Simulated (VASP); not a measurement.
# InSe: molecular dynamics, part 5 of 6

What do the atoms of InSe do when heated? The start is a cell from a database of measured crystal structures.

VASP 6.6.1; LDA; plane waves and PAW (In, Se).

So far. Step 2 (Relax the host): The run ended after 20 ionic steps, 1.814 eV below its first step, once forces and stress met EDIFFG = -0.02. Step 3 (Relax the host again, on a new basis): The start already met the threshold, so nothing moved.

The database entry behind the starting cell differs from later determinations by our own check (c about 1.7 % long), so it need not match the best structure at ambient conditions.

### Step 5. Molecular dynamics, ensemble nve, n steps 200

The input, INCAR:

```
SYSTEM = InSe
PREC = Normal
ENCUT = 220
EDIFF = 1E-04
NELM = 120
ISMEAR = -1
SIGMA = 0.1034
LREAL = Auto
ALGO = VeryFast
GGA = CA
NBANDS = 96
LWAVE = .FALSE.
LCHARG = .FALSE.
NCORE = 4
LASPH = .TRUE.
IBRION = 0
NSW = 200
POTIM = 2
TEBEG = 1200
TEEND = 1200
ISYM = 0
ISIF = 2
NELMIN = 4
MAXMIX = 40
NBLOCK = 1
RANDOM_SEED = 751037 0 0
NWRITE = 1
MDALGO = 1
ANDERSEN_PROB = 0
```

The input, POSCAR:

```
InSe
   1.00000000000000
     7.9715302994000004    0.0000000000000000    0.0000000000000000
    -3.9857651498000002    6.9035477464000001    0.0000000000000000
     0.0000000000000000    0.0000000000000000   16.4271995765000014
  In              Se
    16    16
Direct
     0.3249556690359041    0.1643646470947197    0.8552297424613807
     0.3430705971766203    0.6603899602577217    0.8537787960185064
     0.8192054572020405    0.2129166415936490    0.8425822238830529
     0.8982201921399906    0.7251009127378130    0.8354843096334154
     0.1169791334516243    0.3208920772022806    0.3345795794658211
     0.1520333434193297    0.7948581928779591    0.3392014901612838
     0.6532513427816533    0.3058488724710995    0.3070399669113027
     0.5897484135270912    0.8158026427460312    0.3667974942147399
     0.3718614876988628    0.1529147276374852    0.6934987100052932
     0.3261742454862057    0.6730418064333328    0.6670890244788809
     0.8761412541470781    0.2550967895150525    0.6770296172406914
     0.8868819961845440    0.7563384492122766    0.6614546072078764
     0.1383580667063575    0.2660599835828790    0.1619555195897544
     0.2394002400639996    0.8686013074520343    0.1730023676944089
     0.6985814732208063    0.3520211165942564    0.1475927124095605
     0.7028142009167810    0.8406743375614303    0.1787678532993023
     0.3191214290995898    0.1500670614628483    0.4019991049063007
     0.2977311368190245    0.6760048501354967    0.4927083205796928
     0.8054104117892554    0.1739436312573647    0.4203685708546753
     0.8046655816815796    0.6195527187370272    0.3939447248612850
     0.1042692749707504    0.2604655405671082    0.9391789991196812
     0.2639841022756814    0.8837084665750327    0.9348875163794883
     0.6798971677820801    0.4329379513982058    0.9181454975050485
     0.6899092248703501    0.8758553984845129    0.8982859598314316
     0.3755551454330656    0.1907615853120137    0.0777403957968958
     0.3452470721814425    0.6327186045204296    0.1201031742238056
     0.7640464297513081    0.1147853656339362    0.0639714157548137
     0.8960023988662814    0.7278488046940701    0.1003608151824588
     0.2338953702435164    0.3246466575565299    0.5604098338578746
     0.1925397491884334    0.9112792934423156    0.5352288883642677
     0.6999543653721381    0.4058769604513707    0.6125821413367175
     0.6445796582872637    0.8916636548207858    0.6077737335782790

 -0.10232792E-02  0.11436440E-02  0.19015102E-02
  0.41625074E-02  0.15847447E-02  0.14284659E-02
  0.38818285E-02 -0.53020264E-02  0.68388442E-03
 -0.79718588E-03  0.19133985E-02 -0.15730125E-02
 -0.94858514E-05 -0.33788562E-02  0.22361909E-03
 -0.38349237E-02 -0.43865810E-02 -0.18851506E-02
 -0.49973551E-02 -0.13091191E-02  0.12613341E-02
  0.25197604E-02 -0.52300724E-03  0.28127694E-03
  0.73350020E-03 -0.21258337E-02 -0.37948887E-02
 -0.29824943E-02  0.17346396E-02 -0.32292600E-02
 -0.12690902E-02  0.61394335E-03 -0.15765653E-04
 -0.64527071E-03  0.10922319E-02  0.98674891E-03
 -0.34702230E-02 -0.11424057E-02  0.41095021E-02
  0.22948447E-02  0.19858175E-02 -0.33624835E-02
 -0.51907480E-03 -0.63674255E-02  0.22075947E-02
  0.42404018E-02 -0.63272098E-03 -0.28402925E-03
  0.52194822E-02  0.25429724E-02  0.15986052E-02
  0.24792697E-02 -0.32184835E-02  0.99603828E-02
 -0.60848609E-02 -0.67610980E-03 -0.67247563E-02
  0.60775438E-02 -0.11482069E-02 -0.94645298E-03
 -0.50695648E-02  0.48612721E-02  0.27480707E-02
  0.32574520E-03 -0.40694804E-02  0.11432051E-02
 -0.12013748E-02 -0.41112321E-04  0.28697922E-02
  0.28033721E-02  0.27304966E-02 -0.42464960E-02
  0.52462752E-02  0.29263160E-02 -0.31227076E-02
 -0.24455785E-02  0.89667809E-03 -0.33170129E-02
 -0.43676121E-02 -0.58752973E-02 -0.22912514E-02
  0.37502081E-02  0.58312434E-02  0.54872082E-02
 -0.12879538E-02  0.18508285E-02 -0.25573439E-02
 -0.76252675E-02  0.26448093E-02 -0.41609663E-02
  0.31449490E-02 -0.93494716E-04 -0.48448762E-03
 -0.52496068E-02  0.50206046E-03  0.88433374E-02

           1
   2.00000000000000
  0.10000000E+01  0.00000000E+00  0.00000000E+00  0.00000000E+00
  0.32486460E+00  0.16469597E+00  0.85546125E+00
  0.34434450E+00  0.66084907E+00  0.85395271E+00
  0.81941137E+00  0.21138061E+00  0.84266549E+00
  0.89829735E+00  0.72565524E+00  0.83529280E+00
  0.11648732E+00  0.31991320E+00  0.33460680E+00
  0.15043578E+00  0.79358737E+00  0.33897197E+00
  0.65180791E+00  0.30546961E+00  0.30719353E+00
  0.59030484E+00  0.81565112E+00  0.36683174E+00
  0.37173758E+00  0.15229886E+00  0.69303668E+00
  0.32567723E+00  0.67354434E+00  0.66669586E+00
  0.87591178E+00  0.25527465E+00  0.67702770E+00
  0.88687832E+00  0.75665488E+00  0.66157474E+00
  0.13732193E+00  0.26572902E+00  0.16245585E+00
  0.24026365E+00  0.86917661E+00  0.17259299E+00
  0.69752890E+00  0.35017643E+00  0.14786149E+00
  0.70378644E+00  0.84049103E+00  0.17873327E+00
  0.32079932E+00  0.15080378E+00  0.40219373E+00
  0.29788696E+00  0.67507244E+00  0.49392099E+00
  0.80378583E+00  0.17374776E+00  0.41954984E+00
  0.80602407E+00  0.61922008E+00  0.39382949E+00
  0.10370153E+00  0.26187388E+00  0.93951357E+00
  0.26347635E+00  0.88252951E+00  0.93502670E+00
  0.67958980E+00  0.43292604E+00  0.91849489E+00
  0.69100809E+00  0.87664644E+00  0.89776895E+00
  0.37729528E+00  0.19160936E+00  0.77360208E-01
  0.34476338E+00  0.63297838E+00  0.11969933E+00
  0.76209957E+00  0.11308326E+00  0.63692458E-01
  0.89778797E+00  0.72953815E+00  0.10102888E+00
  0.23384033E+00  0.32518285E+00  0.56009848E+00
  0.19100973E+00  0.91204551E+00  0.53472229E+00
  0.70072987E+00  0.40584987E+00  0.61252316E+00
  0.64333529E+00  0.89180910E+00  0.60885040E+00
  0.00000000E+00  0.00000000E+00  0.00000000E+00
  0.00000000E+00  0.00000000E+00  0.00000000E+00
  0.00000000E+00  0.00000000E+00  0.00000000E+00
  0.00000000E+00  0.00000000E+00  0.00000000E+00
  0.00000000E+00  0.00000000E+00  0.00000000E+00
  0.00000000E+00  0.00000000E+00  0.00000000E+00
  0.00000000E+00  0.00000000E+00  0.00000000E+00
  0.00000000E+00  0.00000000E+00  0.00000000E+00
  0.00000000E+00  0.00000000E+00  0.00000000E+00
  0.00000000E+00  0.00000000E+00  0.00000000E+00
  0.00000000E+00  0.00000000E+00  0.00000000E+00
  0.00000000E+00  0.00000000E+00  0.00000000E+00
  0.00000000E+00  0.00000000E+00  0.00000000E+00
  0.00000000E+00  0.00000000E+00  0.00000000E+00
  0.00000000E+00  0.00000000E+00  0.00000000E+00
  0.00000000E+00  0.00000000E+00  0.00000000E+00
  0.00000000E+00  0.00000000E+00  0.00000000E+00
  0.00000000E+00  0.00000000E+00  0.00000000E+00
  0.00000000E+00  0.00000000E+00  0.00000000E+00
  0.00000000E+00  0.00000000E+00  0.00000000E+00
  0.00000000E+00  0.00000000E+00  0.00000000E+00
  0.00000000E+00  0.00000000E+00  0.00000000E+00
  0.00000000E+00  0.00000000E+00  0.00000000E+00
  0.00000000E+00  0.00000000E+00  0.00000000E+00
  0.00000000E+00  0.00000000E+00  0.00000000E+00
  0.00000000E+00  0.00000000E+00  0.00000000E+00
  0.00000000E+00  0.00000000E+00  0.00000000E+00
  0.00000000E+00  0.00000000E+00  0.00000000E+00
  0.00000000E+00  0.00000000E+00  0.00000000E+00
  0.00000000E+00  0.00000000E+00  0.00000000E+00
  0.00000000E+00  0.00000000E+00  0.00000000E+00
  0.00000000E+00  0.00000000E+00  0.00000000E+00
  0.00000000E+00  0.00000000E+00  0.00000000E+00
  0.00000000E+00  0.00000000E+00  0.00000000E+00
  0.00000000E+00  0.00000000E+00  0.00000000E+00
  0.00000000E+00  0.00000000E+00  0.00000000E+00
  0.00000000E+00  0.00000000E+00  0.00000000E+00
  0.00000000E+00  0.00000000E+00  0.00000000E+00
  0.00000000E+00  0.00000000E+00  0.00000000E+00
  0.00000000E+00  0.00000000E+00  0.00000000E+00
  0.00000000E+00  0.00000000E+00  0.00000000E+00
  0.00000000E+00  0.00000000E+00  0.00000000E+00
  0.00000000E+00  0.00000000E+00  0.00000000E+00
  0.00000000E+00  0.00000000E+00  0.00000000E+00
  0.00000000E+00  0.00000000E+00  0.00000000E+00
  0.00000000E+00  0.00000000E+00  0.00000000E+00
  0.00000000E+00  0.00000000E+00  0.00000000E+00
  0.00000000E+00  0.00000000E+00  0.00000000E+00
  0.00000000E+00  0.00000000E+00  0.00000000E+00
  0.00000000E+00  0.00000000E+00  0.00000000E+00
  0.00000000E+00  0.00000000E+00  0.00000000E+00
  0.00000000E+00  0.00000000E+00  0.00000000E+00
  0.00000000E+00  0.00000000E+00  0.00000000E+00
  0.00000000E+00  0.00000000E+00  0.00000000E+00
  0.00000000E+00  0.00000000E+00  0.00000000E+00
  0.00000000E+00  0.00000000E+00  0.00000000E+00
  0.00000000E+00  0.00000000E+00  0.00000000E+00
  0.00000000E+00  0.00000000E+00  0.00000000E+00
  0.00000000E+00  0.00000000E+00  0.00000000E+00
  0.00000000E+00  0.00000000E+00  0.00000000E+00
  0.00000000E+00  0.00000000E+00  0.00000000E+00
  0.00000000E+00  0.00000000E+00  0.00000000E+00
  0.00000000E+00  0.00000000E+00  0.00000000E+00
  0.00000000E+00  0.00000000E+00  0.00000000E+00
```

The input, KPOINTS:

```
Automatic mesh
0
Gamma
1 1 1
0 0 0
```

Potentials, in the order of the species: In and Se (LDA family, release 64).

Run with:

```sh
mpirun -np 4 vasp_gam
```

What it wrote:

```text
[banner, memory and clock lines left out]
running    4 mpi-ranks, on    1 nodes
 distrk:  each k-point on    4 cores,    1 groups
 distr:  one band on    4 cores,    1 groups

 POSCAR found type information on POSCAR InSe
 POSCAR found :  2 types and      32 ions
 LDA part: xc-table for (Slater(with rela. corr.)+CA(PZ))
 , standard interpolation
|                                                                             |
|           W    W    AA    RRRRR   N    N  II  N    N   GGGG   !!!           |
|           W    W   A  A   R    R  NN   N  II  NN   N  G    G  !!!           |
|           W    W  A    A  R    R  N N  N  II  N N  N  G       !!!           |
|           W WW W  AAAAAA  RRRRR   N  N N  II  N  N N  G  GGG   !            |
|           WW  WW  A    A  R   R   N   NN  II  N   NN  G    G                |
|           W    W  A    A  R    R  N    N  II  N    N   GGGG   !!!           |
|                                                                             |
|     The initial velocities result in a center-of-mass drift but there       |
|     must be no drift. The drift will be removed!                            |
|                                                                             |

 POSCAR, INCAR and KPOINTS ok, starting setup
 FFT: planning ... GRIDC
 FFT: planning ... GRID_SOFT
 FFT: planning ... GRID
 WAVECAR not read
 prediction of wavefunctions initialized - no I/O
 entering main loop
       N       E                     dE             d eps       ncg     rms          rms(c)
RMM:   1     0.124416290488E+04    0.12442E+04   -0.26326E+04    96   0.542E+02
RMM:   2     0.355517076537E+03   -0.88865E+03   -0.89910E+03    96   0.152E+02
RMM:   3     0.102395015935E+03   -0.25312E+03   -0.33886E+03    96   0.974E+01
RMM:   4    -0.248230045085E+02   -0.12722E+03   -0.12372E+03    96   0.687E+01
RMM:   5    -0.798446267420E+02   -0.55022E+02   -0.46638E+02    96   0.396E+01
RMM:   6    -0.104515058416E+03   -0.24670E+02   -0.18766E+02    96   0.258E+01
RMM:   7    -0.114287066104E+03   -0.97720E+01   -0.84694E+01    96   0.150E+01
RMM:   8    -0.119650661268E+03   -0.53636E+01   -0.42389E+01    96   0.105E+01
RMM:   9    -0.123599394238E+03   -0.39487E+01   -0.36901E+01   224   0.653E+00
RMM:  10    -0.124173127865E+03   -0.57373E+00   -0.50806E+00   226   0.218E+00
RMM:  11    -0.124257924482E+03   -0.84797E-01   -0.57062E-01   237   0.786E-01
RMM:  12    -0.124266661163E+03   -0.87367E-02   -0.67486E-02   231   0.292E-01    0.213E+01
RMM:  13    -0.119662254688E+03    0.46044E+01   -0.95949E+00   322   0.427E+00    0.123E+01
RMM:  14    -0.118916468653E+03    0.74579E+00   -0.13310E+00   245   0.185E+00    0.340E+00
RMM:  15    -0.118838175421E+03    0.78293E-01   -0.13893E-01   196   0.774E-01    0.677E-01
RMM:  16    -0.118835516963E+03    0.26585E-02   -0.40287E-02   200   0.406E-01    0.429E-01
RMM:  17    -0.118835799683E+03   -0.28272E-03   -0.92271E-03   207   0.188E-01    0.257E-01
RMM:  18    -0.118835883548E+03   -0.83865E-04   -0.28289E-03   198   0.106E-01    0.640E-02
RMM:  19    -0.118835853332E+03    0.30216E-04   -0.79701E-04   190   0.538E-02
      1 T=  1290. E= -.11366590E+03 F= -.11883585E+03 E0= -.11874507E+03  EK= 0.51699E+01 SP= 0.00E+00 SK= 0.00E+00
[... from here on, the cycles between the ionic steps are left out ...]
      2 T=  1282. E= -.11366660E+03 F= -.11880319E+03 E0= -.11871521E+03  EK= 0.51366E+01 SP= 0.00E+00 SK= 0.00E+00
      6 T=  1242. E= -.11366690E+03 F= -.11864252E+03 E0= -.11856336E+03  EK= 0.49756E+01 SP= 0.00E+00 SK= 0.00E+00
     11 T=  1211. E= -.11366657E+03 F= -.11851758E+03 E0= -.11844209E+03  EK= 0.48510E+01 SP= 0.00E+00 SK= 0.00E+00
     16 T=  1223. E= -.11366691E+03 F= -.11856825E+03 E0= -.11848724E+03  EK= 0.49013E+01 SP= 0.00E+00 SK= 0.00E+00
     21 T=  1261. E= -.11366703E+03 F= -.11872147E+03 E0= -.11863292E+03  EK= 0.50544E+01 SP= 0.00E+00 SK= 0.00E+00
     26 T=  1303. E= -.11366704E+03 F= -.11888653E+03 E0= -.11879051E+03  EK= 0.52195E+01 SP= 0.00E+00 SK= 0.00E+00
     31 T=  1329. E= -.11366731E+03 F= -.11899108E+03 E0= -.11888372E+03  EK= 0.53238E+01 SP= 0.00E+00 SK= 0.00E+00
     36 T=  1314. E= -.11366712E+03 F= -.11893205E+03 E0= -.11880987E+03  EK= 0.52649E+01 SP= 0.00E+00 SK= 0.00E+00
     41 T=  1270. E= -.11366640E+03 F= -.11875600E+03 E0= -.11862068E+03  EK= 0.50896E+01 SP= 0.00E+00 SK= 0.00E+00
     46 T=  1255. E= -.11366616E+03 F= -.11869350E+03 E0= -.11855177E+03  EK= 0.50273E+01 SP= 0.00E+00 SK= 0.00E+00
     51 T=  1296. E= -.11366658E+03 F= -.11886063E+03 E0= -.11872010E+03  EK= 0.51940E+01 SP= 0.00E+00 SK= 0.00E+00
     56 T=  1360. E= -.11366750E+03 F= -.11911750E+03 E0= -.11898496E+03  EK= 0.54500E+01 SP= 0.00E+00 SK= 0.00E+00
     61 T=  1384. E= -.11366827E+03 F= -.11921422E+03 E0= -.11909234E+03  EK= 0.55459E+01 SP= 0.00E+00 SK= 0.00E+00
     66 T=  1318. E= -.11366883E+03 F= -.11895134E+03 E0= -.11883612E+03  EK= 0.52825E+01 SP= 0.00E+00 SK= 0.00E+00
     71 T=  1164. E= -.11366814E+03 F= -.11833215E+03 E0= -.11821965E+03  EK= 0.46640E+01 SP= 0.00E+00 SK= 0.00E+00
     76 T=  1016. E= -.11366694E+03 F= -.11773918E+03 E0= -.11762925E+03  EK= 0.40722E+01 SP= 0.00E+00 SK= 0.00E+00
     81 T=  1003. E= -.11366720E+03 F= -.11768618E+03 E0= -.11758036E+03  EK= 0.40190E+01 SP= 0.00E+00 SK= 0.00E+00
     86 T=  1123. E= -.11366817E+03 F= -.11816795E+03 E0= -.11806976E+03  EK= 0.44998E+01 SP= 0.00E+00 SK= 0.00E+00
     91 T=  1301. E= -.11366873E+03 F= -.11888276E+03 E0= -.11879535E+03  EK= 0.52140E+01 SP= 0.00E+00 SK= 0.00E+00
     96 T=  1458. E= -.11366937E+03 F= -.11951043E+03 E0= -.11943326E+03  EK= 0.58411E+01 SP= 0.00E+00 SK= 0.00E+00
    101 T=  1525. E= -.11366962E+03 F= -.11977997E+03 E0= -.11970802E+03  EK= 0.61103E+01 SP= 0.00E+00 SK= 0.00E+00
    106 T=  1490. E= -.11366925E+03 F= -.11964081E+03 E0= -.11956566E+03  EK= 0.59716E+01 SP= 0.00E+00 SK= 0.00E+00
    111 T=  1410. E= -.11366840E+03 F= -.11931915E+03 E0= -.11923294E+03  EK= 0.56508E+01 SP= 0.00E+00 SK= 0.00E+00
    116 T=  1376. E= -.11366817E+03 F= -.11918346E+03 E0= -.11908182E+03  EK= 0.55153E+01 SP= 0.00E+00 SK= 0.00E+00
    121 T=  1403. E= -.11366902E+03 F= -.11929258E+03 E0= -.11917369E+03  EK= 0.56236E+01 SP= 0.00E+00 SK= 0.00E+00
    126 T=  1414. E= -.11366947E+03 F= -.11933505E+03 E0= -.11919708E+03  EK= 0.56656E+01 SP= 0.00E+00 SK= 0.00E+00
    131 T=  1363. E= -.11366952E+03 F= -.11913257E+03 E0= -.11897484E+03  EK= 0.54630E+01 SP= 0.00E+00 SK= 0.00E+00
    136 T=  1263. E= -.11366930E+03 F= -.11873065E+03 E0= -.11855553E+03  EK= 0.50614E+01 SP= 0.00E+00 SK= 0.00E+00
    141 T=  1142. E= -.11366908E+03 F= -.11824438E+03 E0= -.11805677E+03  EK= 0.45753E+01 SP= 0.00E+00 SK= 0.00E+00
    146 T=  1035. E= -.11366868E+03 F= -.11781510E+03 E0= -.11762006E+03  EK= 0.41464E+01 SP= 0.00E+00 SK= 0.00E+00
    151 T=   986. E= -.11366838E+03 F= -.11762042E+03 E0= -.11742330E+03  EK= 0.39520E+01 SP= 0.00E+00 SK= 0.00E+00
    156 T=  1032. E= -.11366871E+03 F= -.11780558E+03 E0= -.11761358E+03  EK= 0.41369E+01 SP= 0.00E+00 SK= 0.00E+00
    161 T=  1157. E= -.11366953E+03 F= -.11830584E+03 E0= -.11812687E+03  EK= 0.46363E+01 SP= 0.00E+00 SK= 0.00E+00
    166 T=  1281. E= -.11367042E+03 F= -.11880342E+03 E0= -.11864023E+03  EK= 0.51330E+01 SP= 0.00E+00 SK= 0.00E+00
    171 T=  1327. E= -.11367080E+03 F= -.11899008E+03 E0= -.11883804E+03  EK= 0.53193E+01 SP= 0.00E+00 SK= 0.00E+00
    176 T=  1284. E= -.11367058E+03 F= -.11881641E+03 E0= -.11866875E+03  EK= 0.51458E+01 SP= 0.00E+00 SK= 0.00E+00
    181 T=  1203. E= -.11366988E+03 F= -.11849009E+03 E0= -.11834374E+03  EK= 0.48202E+01 SP= 0.00E+00 SK= 0.00E+00
    186 T=  1161. E= -.11366960E+03 F= -.11832263E+03 E0= -.11817964E+03  EK= 0.46530E+01 SP= 0.00E+00 SK= 0.00E+00
    191 T=  1192. E= -.11367038E+03 F= -.11844648E+03 E0= -.11831084E+03  EK= 0.47761E+01 SP= 0.00E+00 SK= 0.00E+00
    196 T=  1244. E= -.11367136E+03 F= -.11865458E+03 E0= -.11852926E+03  EK= 0.49832E+01 SP= 0.00E+00 SK= 0.00E+00
    199 T=  1256. E= -.11367142E+03 F= -.11870379E+03 E0= -.11858514E+03  EK= 0.50324E+01 SP= 0.00E+00 SK= 0.00E+00
 bond charge predicted
 prediction of wavefunctions
       N       E                     dE             d eps       ncg     rms          rms(c)
RMM:   1    -0.118700505068E+03    0.32847E-02   -0.21957E-02   219   0.167E-01    0.480E-02
RMM:   2    -0.118700743098E+03   -0.23803E-03   -0.28674E-03   204   0.876E-02    0.241E-02
RMM:   3    -0.118700786180E+03   -0.43082E-04   -0.45314E-04   138   0.364E-02    0.239E-02
RMM:   4    -0.118700792926E+03   -0.67460E-05   -0.10476E-04   113   0.186E-02
    200 T=  1255. E= -.11367141E+03 F= -.11870079E+03 E0= -.11858430E+03  EK= 0.50294E+01 SP= 0.00E+00 SK= 0.00E+00
 bond charge predicted
 prediction of wavefunctions
 wavefunctions rotated
```

It took 14 min on 4 MPI ranks of Intel Xeon Platinum 8259CL at 2.50GHz (Skylake/Cascade Lake), shared host; peak memory 0.54 GiB; 56 min of CPU time.

[end of part 5 of 6]

[Lines on the potential files, build, host, timing and source positions are cut from VASP's logs without a mark.]

[Logs are printed without paths, hosts, clocks, repeated set-up lines and the standing remarks that a program may print on its own settings, such as how far it seeks lower states.]

[Hosts, paths, dates, database ids (printed as entryN), source tags and the programs' standing remarks are cut or masked in the printed files.]

[Runs that stopped without an error message from VASP are left out.]
